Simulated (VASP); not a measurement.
Write the native input for VASP 6.6.1 that does the following.

```yaml
Task: single point
Functional: PBE
Potentials_or_basis: VASP PAW PBE potentials, release 64 (Ga_d, Ca_sv, N)
Cutoff: 520 eV
k_mesh: 2 × 2 × 2
Occupations: methfessel-paxton, width 0.15 eV
Spin: no spin polarisation
Dipole_correction: no
Further_INCAR_settings: LREAL = Auto; ALGO = Fast; EDIFF = 1e-06; NBANDS = 126
```

The structure of Ca8Ga8N7 (a cell with a defect) lies in POSCAR:

```
Ca8Ga8N7
1.0
    7.0826440000      0.0000000000      0.0000000000
    0.0000000000      7.0826440000      0.0000000000
    0.0000000000      0.0000000000      7.4972860000
Ga Ca N
8 8 7
Direct
    0.0046654893      0.2567775537      0.0770821601
    0.2637533384      0.0022130154      0.9238612479
   -0.0117032566      0.7616662647      0.1014084297
    0.2601659776      0.4897977366      0.9235748776
    0.4940505269      0.2559131872      0.0797603293
    0.7491075367      0.0008560362      0.9064986983
    0.4931860192      0.7452982248      0.0770820267
    0.7477505576      0.4862100933      0.9238613813
    0.0115544421      0.2478872297      0.6436429129
    0.2388942604     -0.0007423781      0.3556959145
    0.0179629246      0.7320005072      0.6731578601
    0.2511888216      0.4987747513      0.3462797071
    0.4935224755      0.2564409562      0.6456544408
    0.7325551023      0.0174086118      0.3184014856
    0.5020763432      0.7384094132      0.6436429129
    0.7507059511      0.5110691713      0.3556961813
   -0.0049934742      0.2640278122      0.3272562898
    0.2657926898     -0.0069294744      0.6744751367
   -0.0378998295      0.7878626965      0.3694026078
    0.2571018676      0.4928615641      0.6693978328
    0.4927248920      0.2572386809      0.3320141449
    0.4859353371      0.7549571883      0.3272562898
    0.7568930473      0.4841707419      0.6744751367
```

One way to write it, as run:

INCAR

```
PREC = Accurate
ENCUT = 520
EDIFF = 1E-6
ISMEAR = 1
SIGMA = 0.15
LREAL = Auto
LASPH = True
NELM = 100
ALGO = Fast
ISIF = 2
LWAVE = False
LCHARG = False
GGA = PE
NBANDS = 126
```

KPOINTS

```
Automatic mesh
0
Gamma
  2 2 2
```

Potentials or basis: VASP PAW PBE potentials, release 64 (Ga_d, Ca_sv, N).

Command:

```bash
$ cat potpaw_PBE.64/Ga_d/POTCAR potpaw_PBE.64/Ca_sv/POTCAR potpaw_PBE.64/N/POTCAR > POTCAR
$ mpirun -np 1 vasp_std > vasp.out
```

Results of the run:

The pressure is 2.9 GPa, the largest force is 1.839 eV/Å and the band gap on the k mesh is none (metal or under the smearing width).

Caveat: the k mesh is coarse (spacing up to 0.44 Å⁻¹), so the values aren't converged.

Wall time 28 min on 1 thread of Intel(R) Xeon(R) Platinum 8488C (Sapphire Rapids) (shared host), peak memory 0.51 GiB.
